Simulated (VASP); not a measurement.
# MgRh (P4mm) in VASP: further runs

Runs on MgRh. Level: PBEsol. Tasks: single point.

Program: VASP 6.6.1. These are calculated values, not measurements. Logs are shortened: lines on timing, memory, paths and dates and some standing lists are left out, and cuts for length are marked.

### Step 1. The cell of the first run

The structure is tetragonal, space group P4mm (No. 99). Conventional cell: a = 3.099 Å, b = 3.099 Å, c = 3.099 Å, α = 90.00°, β = 90.00°, γ = 90.00°. Mg (site symmetry 4mm) has 8 Rh at 2.43 to 3.00 Å and 6 Mg at 3.10 Å within 3.2 Å. Within 3.2 Å of Rh (site symmetry 4mm) lie 8 Mg at 2.43 to 3.00 Å and 6 Rh at 3.10 Å.

### Step 2. Single point, PBEsol (all Mg atoms moved -0.500 Å, as atom 1 along Cartesian [0 0 1])

Contents of INCAR:

```
SYSTEM = MgRh
PREC = Accurate ; ENCUT = 520
EDIFF = 1E-6 ; ISMEAR = 0
SIGMA = 0.15 ; LREAL = .FALSE.
LASPH = .TRUE. ; NELM = 80
ALGO = Fast ; ISIF = 2
LWAVE = .FALSE. ; LCHARG = .FALSE.
GGA = PS ; NBANDS = 16
```

Contents of KPOINTS:

```
regular mesh
0
G
  16 16 16
  0 0 0
```

Contents of POSCAR:

```
MgRh
1.0
    3.0992000000      0.0000000000      0.0000000000
    0.0000000000      3.0992000000      0.0000000000
    0.0000000000      0.0000000000      3.0992000000
Mg Rh
1 1
Direct
    0.0000000000      0.0000000000     -0.1613319566
    0.5000000000      0.5000000000      0.5000000000
```

Potentials or basis: VASP PAW PBE potentials, release 64 (Mg, Rh_pv).

Run with:

```sh
$ cat potpaw_PBE.64/Mg/POTCAR potpaw_PBE.64/Rh_pv/POTCAR > POTCAR
$ mpirun -np 1 vasp_std > vasp.out
```

OUTCAR:

```text
SYSTEM = MgRh
   PREC = Accurate
   ENCUT = 520
   EDIFF = 1E-6
   ISMEAR = 0
   LREAL = .FALSE.
   LASPH = .TRUE.
   NELM = 80
   ISIF = 2
   GGA = PS

 ion  position               nearest neighbor table
   1  0.000  0.000  0.839-   2 2.43   2 2.43   2 2.43   2 2.43   2 3.00   2 3.00   2 3.00   2 3.00

   2  0.500  0.500  0.500-   1 2.43   1 2.43   1 2.43   1 2.43   1 3.00   1 3.00   1 3.00   1 3.00

  LATTYP: Found a simple cubic cell.
 ALAT       =     3.0992000000

  Lattice vectors:

 A1 = (   3.0992000000,   0.0000000000,   0.0000000000)
 A2 = (   0.0000000000,   3.0992000000,   0.0000000000)
 A3 = (   0.0000000000,   0.0000000000,   3.0992000000)

Analysis of symmetry for initial positions (statically):
=====================================================================
 Subroutine PRICEL returns:
 Original cell was already a primitive cell.

 Routine SETGRP: Setting up the symmetry group for a
 simple cubic supercell.

 Subroutine GETGRP returns: Found  8 space group operations
 (whereof  8 operations were pure point group operations)
 out of a pool of 48 trial point group operations.

The static configuration has the point symmetry C_4v.

Analysis of symmetry for dynamics (positions and initial velocities):
=====================================================================
 Subroutine PRICEL returns:
 Original cell was already a primitive cell.

 Routine SETGRP: Setting up the symmetry group for a
 simple cubic supercell.

 Subroutine GETGRP returns: Found  8 space group operations
 (whereof  8 operations were pure point group operations)
 out of a pool of 48 trial point group operations.

The dynamic configuration has the point symmetry C_4v.

 Subroutine INISYM returns: Found  8 space group operations
 (whereof  8 operations are pure point group operations),
 and found     1 'primitive' translations

----------------------------------------------------------------------------------------

                                     Primitive cell

  volume of cell :      29.7679

  direct lattice vectors                    reciprocal lattice vectors
     3.099200000  0.000000000  0.000000000     0.322663913  0.000000000  0.000000000
     0.000000000  3.099200000  0.000000000     0.000000000  0.322663913  0.000000000
     0.000000000  0.000000000  3.099200000     0.000000000  0.000000000  0.322663913

  length of vectors
     3.099200000  3.099200000  3.099200000     0.322663913  0.322663913  0.322663913

  position of ions in fractional coordinates (direct lattice)
     0.000000000  0.000000000  0.838668043
     0.500000000  0.500000000  0.500000000

[... 79 lines left out ...]
   NSW    =      0    number of steps for IOM
   IBRION =     -1    ionic relax: 0-MD 1-quasi-New 2-CG
   NFREE  =      0    steps in history (QN), initial steepest desc. (CG)
   ISIF   =      2    stress and relaxation
   ISYM   =      2    0-nonsym 1-usesym 2-fastsym
   POTIM  = 0.5000    time-step for ionic-motion
   TEBEG  =    0.0;   TEEND  =   0.0 temperature during run
   PSTRESS=    0.0 pullay stress
   NELECT =      17.0000    total number of electrons
   NUPDOWN=      -1.0000    fix difference up-down
   EMIN   =  10.00;   EMAX   =-10.00  energy-range for DOS
   EFERMI =   0.00;   METHOD = LEGACY
   ISMEAR =     0;   SIGMA  =   0.15  broadening in eV -4-tet -1-fermi 0-gaus
   EFERMI_NEDOS =   21; number of points for ismear=-14 and -15
   IALGO  =     68    algorithm
   IMIX   =      4    mixing-type and parameters
     AMIX     =   0.40;   BMIX     =  1.00
     AMIX_MAG =   1.60;   BMIX_MAG =  1.00
  volume/ion in A,a.u.               =      14.88       100.44
  Fermi-wavevector in a.u.,A,eV,Ry     =   1.358235  2.566692 25.100054  1.844802
  Thomas-Fermi vector in A             =   2.485085
   LORBIT       =      0    0 simple, 1 ext, 2 COOP (PROOUT), +10 PAW based schemes
   GGA     = PS    functional components
   LHFCALC =     F    Hartree Fock is set to
   AEXX    =    0.0000 exact exchange contribution
   IVDW    =     0    specifies the selected vdW correction
   LEPSILON=     F    determine dielectric tensor
   LRPA    =     F    only Hartree local field effects (RPA)
 non-spin polarized calculation
 RMM-DIIS sequential band-by-band and
 Gauss-broadening in eV      SIGMA  =   0.15
  energy-cutoff  :      520.00
  volume of cell :       29.77
 maximum number of plane-waves:       840
 NGX is ok and might be reduce to    24
   NGX = 11   NGY = 11   NGZ = 11

 number of electron      17.0000011 magnetization

 Free energy of the ion-electron system (eV)
  ---------------------------------------------------
  ext. energy  EPLUGINS =         0.00000000
  ---------------------------------------------------
  free energy    TOTEN  =        -9.95185689 eV

  energy without entropy =       -9.93895241  energy(sigma->0) =       -9.94540465

 E-fermi :   6.5611     XC(G=0): -11.7608

 val. band max:        6.5600896802   @ k =   0.5000   0.3750   0.3125
 cond. band min:       6.5668937873   @ k =   0.4375   0.4375   0.0625
 fundamental gap:      0.0068041071
 Fermi energy:         6.5611482370

 k-point     1 :       0.0000    0.0000    0.0000
  band No.  band energies     occupation
      1     -38.5477      2.00000
      2     -38.5477      2.00000
      3     -38.4733      2.00000
      4      -0.3499      2.00000
      5       3.4461      2.00000
      6       3.6986      2.00000
[... 433 lines left out ...]
      3     -38.4743      2.00000
      4       0.3300      2.00000
      5       3.6841      2.00000
      6       3.9214      2.00000
[... 8 lines left out ...]
     15      24.0495      0.00000
     16      25.0179      0.00000

 [... further k-points ...]

------------------------ aborting loop because EDIFF is reached ----------------------------------------

  FORCE on cell =-STRESS in cart. coord.  units (eV):
  Direction    XX          YY          ZZ          XY          YZ          ZX
  --------------------------------------------------------------------------------------
  -------------------------------------------------------------------------------------
  Total        2.3018758      2.3018758     -0.1881356      0.0000000      0.0000000      0.0000000
  in kB      123.8921144    123.8921144    -10.1258818      0.0000000      0.0000000      0.0000000
  external PRESSURE =      79.2194490 kB  Pullay stress =       0.0000000 kB

 VOLUME and BASIS-vectors are now :
 -----------------------------------------------------------------------------
  energy-cutoff  :      520.00
  volume of cell :       29.77
      direct lattice vectors                 reciprocal lattice vectors
     3.099200000  0.000000000  0.000000000     0.322663913  0.000000000  0.000000000
     0.000000000  3.099200000  0.000000000     0.000000000  0.322663913  0.000000000
     0.000000000  0.000000000  3.099200000     0.000000000  0.000000000  0.322663913

 POSITION                                       TOTAL-FORCE (eV/Angst)
 -----------------------------------------------------------------------------------
      0.00000      0.00000      2.59920         0.000000     -0.000000      2.631025
      1.54960      1.54960      1.54960        -0.000000      0.000000     -2.631025
 -----------------------------------------------------------------------------------
    total drift:                                0.000000     -0.000000      0.001836

  FREE ENERGIE OF THE ION-ELECTRON SYSTEM (eV)
  ---------------------------------------------------
  free  energy   TOTEN  =        -9.9518568862 eV

  energy  without entropy=       -9.9389524097  energy(sigma->0) =       -9.94540465
```

Wall time 44 s (1 thread of Intel Xeon 6975P-C (Granite Rapids), shared host); peak memory 0.3 GiB.

What came out:

```
Free energy            : -9.9519 eV
Pressure               : 7.9 GPa
Largest force          : 2.631 eV/Å
Band gap on the k mesh : zero (an odd number of electrons rules out a gap without spin polarisation)
```

Forces on the atoms (eV/Å):
```
Mg   0.000  0.000  2.631
Rh   0.000  0.000 -2.631
```

Levels at points of the mesh, in eV from the Fermi level:
| k point | band 6 | band 7 | band 8 | band 9 | band 10 | band 11 | band 12 | band 13 |
| --- | --- | --- | --- | --- | --- | --- | --- | --- |
| (0.00, 0.00, 0.00) | -2.86 | -0.42 | -0.15 | -0.15 | 8.08 | 8.46 | 8.46 | 11.88 |
| (0.50, 0.00, 0.00) | -2.49 | -1.45 | -1.21 | -0.08 | 1.63 | 9.83 | 12.06 | 12.69 |
| (0.00, 0.00, 0.50) | -2.42 | -1.17 | -1.17 | -0.29 | 1.86 | 9.79 | 11.75 | 11.75 |
| (0.50, 0.50, 0.00) | -1.06 | -1.06 | 0.61 | 0.89 | 0.89 | 4.39 | 6.93 | 13.89 |
| (0.00, 0.50, 0.50) | -1.28 | -1.04 | 0.63 | 0.86 | 1.01 | 4.68 | 7.05 | 14.56 |
| (0.50, 0.50, 0.50) | -3.00 | 0.67 | 0.73 | 4.45 | 4.45 | 4.94 | 6.34 | 9.29 |

Caveat: the cell differs from its parent crystal (all Mg atoms moved -0.500 Å, as atom 1 along Cartesian [0 0 1]); the cell stands under pressure; the PAW data sets were made with another functional, which shifts forces and pressure a little.

### Step 3. Single point, PBEsol (all Mg atoms moved +0.375 Å, as atom 1 along Cartesian [0 0 1])

Contents of INCAR:

```
ALGO = Fast ; EDIFF = 1E-6
ENCUT = 520 ; GGA = PS
ISIF = 2 ; ISMEAR = 0
LASPH = T ; LCHARG = T
LELF = T ; LREAL = F
LVHAR = T ; LWAVE = F
NBANDS = 16 ; NELM = 80
PREC = Accurate ; SIGMA = 0.15
```

Contents of KPOINTS:

```
k-points
0
Gamma
  16 16 16
```

Changes to POSCAR since step 2:

```diff
@@ -8,3 +8,3 @@
 Direct
-    0.0000000000      0.0000000000     -0.1613319566
+    0.0000000000      0.0000000000      0.1209989675
     0.5000000000      0.5000000000      0.5000000000
```

Potentials or basis: VASP PAW PBE potentials, release 64 (Mg, Rh_pv).

Run with:

```sh
$ cat potpaw_PBE.64/Mg/POTCAR potpaw_PBE.64/Rh_pv/POTCAR > POTCAR
$ mpirun -np 1 vasp_std > vasp.out
```

Wall time 43 s (1 thread of Intel Xeon 6975P-C (Granite Rapids), shared host); peak memory 0.3 GiB.

Results (log left out):

| Property | Result |
| --- | --- |
| Free energy | -10.2451 eV |
| Pressure | 3.9 GPa |
| Largest force | 2.045 eV/Å |
| Band gap on the k mesh | zero (an odd number of electrons rules out a gap without spin polarisation) |

Forces on the atoms (eV/Å):
```
Mg   0.000  0.000 -2.045
Rh   0.000  0.000  2.045
```

Stress tensor (GPa, compression positive):
```
 6.32  0.00  0.00
 0.00  6.32  0.00
 0.00  0.00 -1.08
```

Levels at points of the mesh, in eV from the Fermi level:
```tsv
k point	band 6	band 7	band 8	band 9	band 10	band 11	band 12	band 13
(0.00, 0.00, 0.00)	-2.88	-0.31	-0.16	-0.16	8.16	8.40	8.40	11.70
(0.50, 0.00, 0.00)	-2.46	-1.35	-1.21	-0.06	1.66	9.57	11.92	12.31
(0.00, 0.00, 0.50)	-2.49	-1.19	-1.19	-0.17	1.79	9.56	11.74	11.74
(0.50, 0.50, 0.00)	-1.07	-1.07	0.65	0.82	0.82	4.46	7.10	14.26
(0.00, 0.50, 0.50)	-1.19	-1.05	0.66	0.79	0.89	4.63	7.18	14.55
(0.50, 0.50, 0.50)	-3.04	0.71	0.75	4.50	4.50	4.78	6.70	9.23
```

Caveat: the cell differs from its parent crystal (all Mg atoms moved +0.375 Å, as atom 1 along Cartesian [0 0 1]); the cell stands under pressure; the PAW data sets were made with another functional, which shifts forces and pressure a little.

### Step 4. Single point, PBEsol (all Mg atoms moved -0.250 Å, as atom 1 along Cartesian [0 0 1])

Contents of INCAR:

```
PREC = Accurate ; ENCUT = 520
EDIFF = 1E-6 ; ISMEAR = 0
SIGMA = 0.15 ; LREAL = F
LASPH = T ; NELM = 60
ALGO = Fast ; ISIF = 2
LWAVE = F ; LCHARG = F
GGA = PS ; NBANDS = 16
```

Contents of KPOINTS:

```
Automatic mesh
0
Gamma
  16 16 16
```

Changes to POSCAR since step 3:

```diff
@@ -8,3 +8,3 @@
 Direct
-    0.0000000000      0.0000000000      0.1209989675
+    0.0000000000      0.0000000000     -0.0806659783
     0.5000000000      0.5000000000      0.5000000000
```

Run with:

```sh
$ cat potpaw_PBE.64/Mg/POTCAR potpaw_PBE.64/Rh_pv/POTCAR > POTCAR
$ mpirun -np 1 vasp_std > vasp.out
```

It took 40 s on 1 thread of Intel Xeon 6975P-C (Granite Rapids), shared host; peak memory 0.31 GiB.

The run converged. Its results:

- Free energy: -10.4606 eV
- Pressure: 0.8 GPa
- Largest force: 1.393 eV/Å
- Band gap on the k mesh: zero (an odd number of electrons rules out a gap without spin polarisation)

Forces on the atoms (eV/Å):
```
Mg   0.000  0.000  1.393
Rh   0.000  0.000 -1.393
```

Stress tensor (GPa, compression positive):
```
 1.83  0.00  0.00
 0.00  1.83  0.00
 0.00  0.00 -1.41
```

Levels at points of the mesh, in eV from the Fermi level:
| k point | band 5 | band 6 | band 7 | band 8 | band 9 | band 10 | band 11 | band 12 | band 13 | band 14 |
| --- | --- | --- | --- | --- | --- | --- | --- | --- | --- | --- |
| (0.00, 0.00, 0.00) | -2.95 | -2.89 | -0.23 | -0.17 | -0.17 | 8.24 | 8.36 | 8.36 | 11.57 | 11.75 |
| (0.50, 0.00, 0.00) | -2.57 | -2.43 | -1.28 | -1.22 | -0.05 | 1.69 | 9.39 | 11.82 | 12.00 | 13.91 |
| (0.00, 0.00, 0.50) | -2.54 | -2.47 | -1.21 | -1.21 | -0.10 | 1.74 | 9.39 | 11.73 | 11.73 | 15.01 |
| (0.50, 0.50, 0.00) | -2.48 | -1.07 | -1.07 | 0.67 | 0.75 | 0.75 | 4.51 | 7.25 | 14.68 | 14.68 |
| (0.00, 0.50, 0.50) | -2.60 | -1.12 | -1.06 | 0.67 | 0.73 | 0.79 | 4.59 | 7.29 | 14.53 | 15.21 |
| (0.50, 0.50, 0.50) | -3.07 | -3.07 | 0.73 | 0.75 | 4.54 | 4.54 | 4.66 | 7.06 | 9.20 | 9.20 |

Caveat: the cell differs from its parent crystal (all Mg atoms moved -0.250 Å, as atom 1 along Cartesian [0 0 1]); the PAW data sets were made with another functional, which shifts forces and pressure a little.

(Continued in part 2 of 2.)
